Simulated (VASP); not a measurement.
# SnBr2 (P-3m1): band edges, masses and strain, part 11 of 11

The runs below take SnBr2 at its given cell and follow the band edges through several levels. The start is a computed cell from the Materials Project.

VASP 6.6.1, plane waves and PAW; the level of theory is named at each step.

So far, least gap on mesh and path (eV): step 3 (bands on a dense mesh) 1.75; step 16 (k-mesh 8×8×4, points per path segment 16, strain along x 0.5 %) 1.74; step 18 (k-mesh 8×8×4, points per path segment 16, strain along y -0.5 %) 1.76; step 22 (k-mesh 8×8×4, points per path segment 16, strain along z -0.5 %) 1.74; step 24 (k-mesh 8×8×4, points per path segment 16, strain along z 0.5 %) 1.76.

### Step 26. Orbitals for bands with HSE06

This step: PBE; plane waves and PAW (Sn_d, Br) (VASP 6.6.1).

The hybrid starts from PBE orbitals, which saves many expensive cycles.

INCAR

```
SYSTEM = SnBr2
PREC = Accurate
ENCUT = 400
EDIFF = 1E-05
NELM = 100
ISMEAR = 0
SIGMA = 0.02
LREAL = .FALSE.
ALGO = Normal
GGA = PE
NBANDS = 20
LORBIT = 11
LWAVE = .TRUE.
LCHARG = .FALSE.
KPAR = 4
```

POSCAR

```
SnBr2
1.0
    4.3298098040      0.0000000000      0.0000000000
   -2.1649049020      3.7497252830      0.0000000000
    0.0000000000      0.0000000000      6.5599050000
Sn Br
1 2
Direct
    0.0000000000      0.0000000000      0.5000000000
    0.6666666670      0.3333333330      0.2505099440
    0.3333333330      0.6666666670      0.7494900560
```

KPOINTS

```
Automatic mesh
0
Gamma
4 4 2
0 0 0
```

PAW data sets: Sn_d and Br (PBE family, release 64).

Run with:

```
$ mpirun -np 4 vasp_std
```

Log:

```text
[banner, memory and clock lines left out]
running    4 mpi-ranks, on    1 nodes
 distrk:  each k-point on    1 cores,    4 groups
 distr:  one band on    1 cores,    1 groups

 POSCAR found type information on POSCAR SnBr
 POSCAR found :  2 types and       3 ions
 LDA part: xc-table for (Slater+PW92), standard interpolation
 POSCAR, INCAR and KPOINTS ok, starting setup
 FFT: planning ... GRIDC
 FFT: planning ... GRID_SOFT
 FFT: planning ... GRID
 WAVECAR not read
 entering main loop
       N       E                     dE             d eps       ncg     rms          rms(c)
DAV:   1     0.210241294973E+03    0.21024E+03   -0.11655E+04   320   0.121E+03
DAV:   2     0.149536488940E+02   -0.19529E+03   -0.18862E+03   356   0.303E+02
DAV:   3    -0.900335226200E+01   -0.23957E+02   -0.23703E+02   408   0.113E+02
DAV:   4    -0.972592719549E+01   -0.72257E+00   -0.72112E+00   360   0.227E+01
DAV:   5    -0.974407528936E+01   -0.18148E-01   -0.18146E-01   396   0.355E+00    0.445E+00
DAV:   6    -0.944430474740E+01    0.29977E+00   -0.74629E-01   416   0.489E+00    0.256E+00
DAV:   7    -0.943750147415E+01    0.68033E-02   -0.20846E-01   400   0.213E+00    0.109E+00
DAV:   8    -0.944181086677E+01   -0.43094E-02   -0.24008E-02   348   0.131E+00    0.135E-01
DAV:   9    -0.944196072728E+01   -0.14986E-03   -0.23992E-03   380   0.358E-01    0.821E-02
DAV:  10    -0.944221510791E+01   -0.25438E-03   -0.39447E-04   360   0.105E-01    0.418E-02
DAV:  11    -0.944228344706E+01   -0.68339E-04   -0.97138E-05   356   0.575E-02    0.613E-03
DAV:  12    -0.944228539847E+01   -0.19514E-05   -0.10102E-05   256   0.190E-02
   1 F= -.94422854E+01 E0= -.94422854E+01  d E =-.168958E-38
 writing wavefunctions
```

The job ended after 5 s (4 MPI ranks of Intel Xeon 6975P-C (Granite Rapids), shared host; peak memory 0.67 GiB; 14 s of CPU time).

From OUTCAR (step 26):

```text
   k-points           NKPTS =      8   k-points in BZ     NKDIM =      8   number of bands    NBANDS=     20

   NELECT =      28.0000    total number of electrons

 E-fermi :   1.4159

 k-point     1 :       0.0000    0.0000    0.0000
  band No.  band energies     occupation
    ...
     10      -0.5031      2.00000
     11      -0.4532      2.00000
     12      -0.4532      2.00000
     13      -0.0315      2.00000
     14       0.2175      2.00000
     15       3.4475      0.00000
     16       4.8990      0.00000
     17       4.8990      0.00000
     18       8.1280      0.00000
     19       9.7033      0.00000
    ...

  Total        0.9833087      0.9833087      0.9384879      0.0000000      0.0000000      0.0000000
  in kB       14.7922638     14.7922638     14.1180089      0.0000000      0.0000000      0.0000000
  external PRESSURE =      14.5675121 kB  Pullay stress =       0.0000000 kB

 POSITION                                       TOTAL-FORCE (eV/Angst)
 -----------------------------------------------------------------------------------
      0.00000      0.00000      3.27995         0.000000      0.000000      0.000000
      2.16490      1.24991      1.64332        -0.000000      0.000000     -0.194353
     -0.00000      2.49982      4.91658         0.000000     -0.000000      0.194353
 -----------------------------------------------------------------------------------
    total drift:                               -0.000000     -0.000000      0.000000

  FREE ENERGIE OF THE ION-ELECTRON SYSTEM (eV)
  ---------------------------------------------------
  free  energy   TOTEN  =        -9.4422853985 eV

  energy  without entropy=       -9.4422853985  energy(sigma->0) =       -9.44228540

[... 6 parts as in an earlier step ...]

[... 10 further parts left out ...]
```

A gap read on the k-mesh alone can miss the band edges.

This step gave:

```
bands                          : 20
irreducible k-points           : 8
free energy (TOTEN)            : -9.442 eV
Fermi energy                   : 1.416 eV
pressure                       : 1.457 GPa
valence top at k               : 0.25, 0.25, 0.5
gap on the k-mesh              : 1.994 eV
least direct gap on the k-mesh : 2.150 eV
```

Force by atom:

```csv
atom,x (eV/Å),y (eV/Å),z (eV/Å),size
Sn1,0.000,0.000,0.000,0.000
Br2,0.000,0.000,-0.194,0.194
Br3,0.000,0.000,0.194,0.194
```

At this level the gap is 1.99 eV on the k-mesh of the self-consistent run, which can miss the band edges.

### Step 27. Bands with HSE06

This step: HSE06; plane waves and PAW (Sn_d, Br) (VASP 6.6.1).

A quarter of screened exact exchange corrects much of the semilocal gap error; its cost forces a coarser mesh.

INCAR

```
SYSTEM = SnBr2
PREC = Accurate
ENCUT = 400
EDIFF = 1E-06
NELM = 100
ISMEAR = 0
SIGMA = 0.02
LREAL = .FALSE.
ALGO = Normal
LHFCALC = .TRUE.
AEXX = 0.25
GGA = PE
HFSCREEN = 0.2
LASPH = .TRUE.
NBANDS = 20
PRECFOCK = Fast
LORBIT = 11
LWAVE = .FALSE.
LCHARG = .FALSE.
KPAR = 4
ISIF = 2
```

POSCAR is that of step 26.

KPOINTS is that of step 26.

KPOINTS_OPT

```
Line mode
8
Line-mode
Reciprocal
  0.00000000   0.00000000   0.00000000 GAMMA
  0.50000000   0.00000000   0.00000000 M

  0.50000000   0.00000000   0.00000000 M
  0.33333333   0.33333333   0.00000000 K

  0.33333333   0.33333333   0.00000000 K
  0.00000000   0.00000000   0.00000000 GAMMA

  0.00000000   0.00000000   0.00000000 GAMMA
  0.00000000   0.00000000   0.50000000 A

  0.00000000   0.00000000   0.50000000 A
  0.50000000   0.00000000   0.50000000 L

  0.50000000   0.00000000   0.50000000 L
  0.33333333   0.33333333   0.50000000 H

  0.33333333   0.33333333   0.50000000 H
  0.00000000   0.00000000   0.50000000 A

  0.50000000   0.00000000   0.50000000 L
  0.50000000   0.00000000   0.00000000 M

  0.33333333   0.33333333   0.00000000 K
  0.33333333   0.33333333   0.50000000 H
```

The run starts from files that an earlier step left in the folder.

Run with:

```
$ mpirun -np 4 vasp_std
```

Log:

```text
[banner, memory and clock lines left out]
running    4 mpi-ranks, on    1 nodes
 distrk:  each k-point on    1 cores,    4 groups
 distr:  one band on    1 cores,    1 groups

 POSCAR found type information on POSCAR SnBr
 POSCAR found :  2 types and       3 ions
 LDA part: xc-table for (Slater+PW92), standard interpolation
 found WAVECAR, reading the header
 POSCAR, INCAR and KPOINTS ok, starting setup
 FFT: planning ... GRIDC
 FFT: planning ... GRID_SOFT
 FFT: planning ... GRID
 reading WAVECAR
 the WAVECAR file was read successfully
 initial charge from wavefunction
 entering main loop
       N       E                     dE             d eps       ncg     rms          rms(c)
DAV:   1    -0.114593913469E+02   -0.11459E+02   -0.53598E-01   360   0.536E+00    0.785E-01
DAV:   2    -0.114620034026E+02   -0.26121E-02   -0.40058E-02   324   0.112E+00    0.565E-01
DAV:   3    -0.114593781618E+02    0.26252E-02   -0.74108E-03   476   0.451E-01    0.357E-01
DAV:   4    -0.114591245111E+02    0.25365E-03   -0.16716E-03   352   0.221E-01    0.223E-01
DAV:   5    -0.114590324706E+02    0.92041E-04   -0.19034E-04   364   0.946E-02    0.134E-01
DAV:   6    -0.114589862792E+02    0.46191E-04   -0.37661E-05   368   0.487E-02    0.748E-02
DAV:   7    -0.114589733972E+02    0.12882E-04   -0.14794E-05   360   0.266E-02    0.416E-02
DAV:   8    -0.114589700168E+02    0.33804E-05   -0.37434E-06   360   0.136E-02    0.239E-02
DAV:   9    -0.114589692298E+02    0.78699E-06   -0.12101E-06   280   0.781E-03
   1 F= -.11458969E+02 E0= -.11458969E+02  d E =-.268592E-34
 Start KPOINTS_OPT (optional k-point list driver)
k-point batch [1-8\72]
       N       E                     dE             ncg
DAV:   1    -0.374070453491E+03   -0.31347E+04      328
DAV:   2    -0.219077654288E+04   -0.18167E+04      372
DAV:   3    -0.244940349831E+04   -0.25863E+03      368
DAV:   4    -0.246126431187E+04   -0.11861E+02      392
DAV:   5    -0.246153271039E+04   -0.26840E+00      368
DAV:   6    -0.246154211790E+04   -0.94075E-02      380
DAV:   7    -0.246154266128E+04   -0.54338E-03      432
DAV:   8    -0.246154267000E+04   -0.87180E-05      368
DAV:   9    -0.246154267025E+04   -0.24834E-06      236
[...]
k-point batch [65-72\72]
       N       E                     dE             ncg
DAV:   1    -0.414635692501E+03   -0.66500E+04      320
DAV:   2    -0.222500492893E+04   -0.18104E+04      348
DAV:   3    -0.248426784526E+04   -0.25926E+03      384
DAV:   4    -0.249665431276E+04   -0.12386E+02      388
DAV:   5    -0.249693280679E+04   -0.27849E+00      396
DAV:   6    -0.249694045365E+04   -0.76469E-02      420
DAV:   7    -0.249694083924E+04   -0.38560E-03      460
DAV:   8    -0.249694084275E+04   -0.35108E-05      384
DAV:   9    -0.249694084280E+04   -0.45001E-07      224
```

Run time: 4 min. Hardware: 4 MPI ranks; peak memory 1.2 GiB.

From OUTCAR (step 27):

```text
   k-points           NKPTS =      8   k-points in BZ     NKDIM =     32   number of bands    NBANDS=     20

   NELECT =      28.0000    total number of electrons

  exchange ACFDT corr.  =         0.00000000  see jH, gK, PRB 81, 115126

 E-fermi :   0.8646

 k-point     1 :       0.0000    0.0000    0.0000
  band No.  band energies     occupation
    ...
     10      -1.3466      2.00000
     11      -1.3098      2.00000
     12      -1.3098      2.00000
     13      -0.8455      2.00000
     14      -0.3402      2.00000
     15       3.6870      0.00000
     16       5.1995      0.00000
     17       5.1995      0.00000
     18       8.4725      0.00000
     19      10.1387      0.00000
    ...

  Total        0.5898055      0.5898055      0.4697397      0.0000000      0.0000000      0.0000000
  in kB        8.8726551      8.8726551      7.0664627      0.0000000      0.0000000      0.0000000
  external PRESSURE =       8.2705909 kB  Pullay stress =       0.0000000 kB

 POSITION                                       TOTAL-FORCE (eV/Angst)
 -----------------------------------------------------------------------------------
      0.00000      0.00000      3.27995        -0.000000      0.000000      0.000000
      2.16490      1.24991      1.64332        -0.000000      0.000000     -0.067906
     -0.00000      2.49982      4.91658         0.000000      0.000000      0.067906
 -----------------------------------------------------------------------------------
    total drift:                               -0.000002     -0.000001      0.000001

  FREE ENERGIE OF THE ION-ELECTRON SYSTEM (eV)
  ---------------------------------------------------
  free  energy   TOTEN  =       -11.4589692298 eV

  energy  without entropy=      -11.4589692298  energy(sigma->0) =      -11.45896923

[... 7 parts as in an earlier step ...]

[... 9 further parts left out ...]
```

The k-mesh is coarse for exact exchange; levels may shift by about 0.1 eV on a finer one.

Numbers from this step:

```yaml
scf_cycles: 9
free_energy_toten: -11.46 eV
fermi_energy: 0.8646 eV
pressure: 0.8271 GPa
least_gap_on_mesh_and_path: 2.617 eV
least_direct_gap_on_mesh_and_path: 2.929 eV
valence_top_at_k: 0.3333, 0.3333, 0.5
```

Electronic bands along the path, in eV, zero at the valence-band top; v1 is the highest filled band, c1 the lowest empty one:

| point | v4 | v3 | v2 | v1 | c1 | c2 | c3 | c4 |
| --- | --- | --- | --- | --- | --- | --- | --- | --- |
| Γ | -2.16 | -2.16 | -1.69 | -1.19 | 2.84 | 4.35 | 4.35 | 7.63 |
| 0.43 of the way | -2.75 | -1.95 | -1.78 | -0.33 | 3.45 | 4.23 | 4.67 | 7.59 |
| M | -3.19 | -2.21 | -1.99 | -0.52 | 3.58 | 4.93 | 5.64 | 6.51 |
| 0.43 of the way | -3.16 | -2.27 | -2.24 | -0.42 | 4.09 | 4.99 | 5.58 | 6.81 |
| K | -3.30 | -2.44 | -2.44 | -0.35 | 5.07 | 5.07 | 5.37 | 7.64 |
| 0.43 of the way | -2.58 | -2.47 | -1.89 | -0.24 | 4.17 | 4.35 | 5.07 | 7.48 |
| Γ | -2.16 | -2.16 | -1.69 | -1.19 | 2.84 | 4.35 | 4.35 | 7.63 |
| 0.43 of the way | -2.16 | -2.10 | -2.10 | -0.72 | 2.76 | 4.30 | 4.30 | 7.88 |
| A | -2.28 | -2.06 | -2.06 | -0.31 | 2.62 | 4.23 | 4.23 | 8.50 |
| 0.43 of the way | -2.46 | -2.36 | -2.08 | -0.34 | 3.50 | 4.61 | 4.68 | 7.61 |
| L | -2.71 | -2.20 | -2.12 | -0.68 | 3.80 | 5.10 | 5.20 | 7.16 |
| 0.43 of the way | -3.04 | -2.06 | -1.96 | -0.37 | 4.08 | 4.86 | 5.14 | 7.57 |
| H | -3.55 | -1.90 | -1.90 | 0.00 | 4.46 | 4.46 | 5.24 | 8.69 |
| 0.57 of the way | -2.54 | -2.22 | -2.12 | -0.29 | 3.73 | 4.49 | 4.89 | 7.60 |
| A | -2.28 | -2.06 | -2.06 | -0.31 | 2.62 | 4.23 | 4.23 | 8.50 |
| jump to L | -2.71 | -2.20 | -2.12 | -0.68 | 3.80 | 5.10 | 5.20 | 7.16 |
| 0.57 of the way | -3.04 | -2.09 | -2.07 | -0.62 | 3.68 | 5.03 | 5.42 | 6.76 |
| M | -3.19 | -2.21 | -1.99 | -0.52 | 3.58 | 4.93 | 5.64 | 6.51 |
| jump to K | -3.30 | -2.44 | -2.44 | -0.35 | 5.07 | 5.07 | 5.37 | 7.64 |
| 0.57 of the way | -3.46 | -2.09 | -2.09 | -0.13 | 4.68 | 4.68 | 5.29 | 8.08 |
| H | -3.55 | -1.90 | -1.90 | 0.00 | 4.46 | 4.46 | 5.24 | 8.69 |

Of the projections kept (Sn, Br), the largest for each band there; the rest of the weight can lie on other orbitals:

```csv
point,v4,v3,v2,v1,c1,c2,c3,c4
Γ,Br 0.97,Br 0.97,Br 0.96,Br 0.63,Sn 0.79,Sn 0.82,Sn 0.82,Br 0.55
M,Br 0.89,Br 0.96,Br 0.97,Br 0.63,Sn 0.68,Sn 0.70,Sn 0.55,Br 0.62
K,Br 0.83,Br 0.98,Br 0.98,Br 0.65,Sn 0.55,Sn 0.55,Sn 0.63,Br 0.77
Γ,Br 0.97,Br 0.97,Br 0.96,Br 0.63,Sn 0.79,Sn 0.82,Sn 0.82,Br 0.55
A,Br 0.92,Br 0.97,Br 0.97,Br 0.68,Sn 0.81,Sn 0.83,Sn 0.83,Br 0.61
L,Br 0.87,Br 0.97,Br 0.96,Br 0.64,Sn 0.57,Sn 0.66,Sn 0.68,Br 0.58
```

Force by atom:

```csv
atom,x (eV/Å),y (eV/Å),z (eV/Å),size
Sn1,0.0000,0.0000,0.0000,0.0000
Br2,0.0000,0.0000,-0.0679,0.0679
Br3,0.0000,0.0000,0.0679,0.0679
```

At this level the gap is 2.62 eV.

### Step 28. Results

* gap, PBEsol: 1.75 eV
* gap with spin-orbit coupling: 1.70 eV
* gap, HSE06 without spin-orbit coupling: 2.62 eV
* electron masses, over the table's valid entries, with spin-orbit coupling: 0.30 to 1.4 electron masses
* hole masses, over the table's valid entries, with spin-orbit coupling: 0.88 to 1.1 electron masses
* mean electronic dielectric constant: 5.02

In this P-3m1 structure the PBEsol gap is 1.75 eV and indirect; the smallest direct gap is 2.06 eV. Spin-orbit coupling changes the gap by -47 meV on the same mesh. HSE06, on a coarser mesh, gives 2.62 eV, 0.86 eV more. The masses of the two step lengths differ by up to 2 %, so the edges with valid masses are near parabolic there; other directions were not tested. Stretching all axes by 0.5 % moves the gap by -9 meV. Where a small direct gap sets a mass, a semilocal functional that makes the gap too small makes the mass too light; phonons, excitons and temperature are left out.

[Lines on the potential files, build, host, timing and source positions are cut from VASP's logs without a mark.]

[Logs are printed without paths, hosts, clocks, repeated set-up lines and the standing remarks that a program may print on its own settings, such as how far it seeks lower states.]

[Hosts, paths, dates, database ids (printed as entryN), source tags and the programs' standing remarks are cut or masked in the printed files.]

[In band tables of VASP the shares of atoms and orbitals are scaled to a sum of 1 inside the atoms' spheres.]

[Gaps and slopes under strain along one axis are those of the sampled path and mesh points; where strain splits equal valleys, another of them can be the edge.]
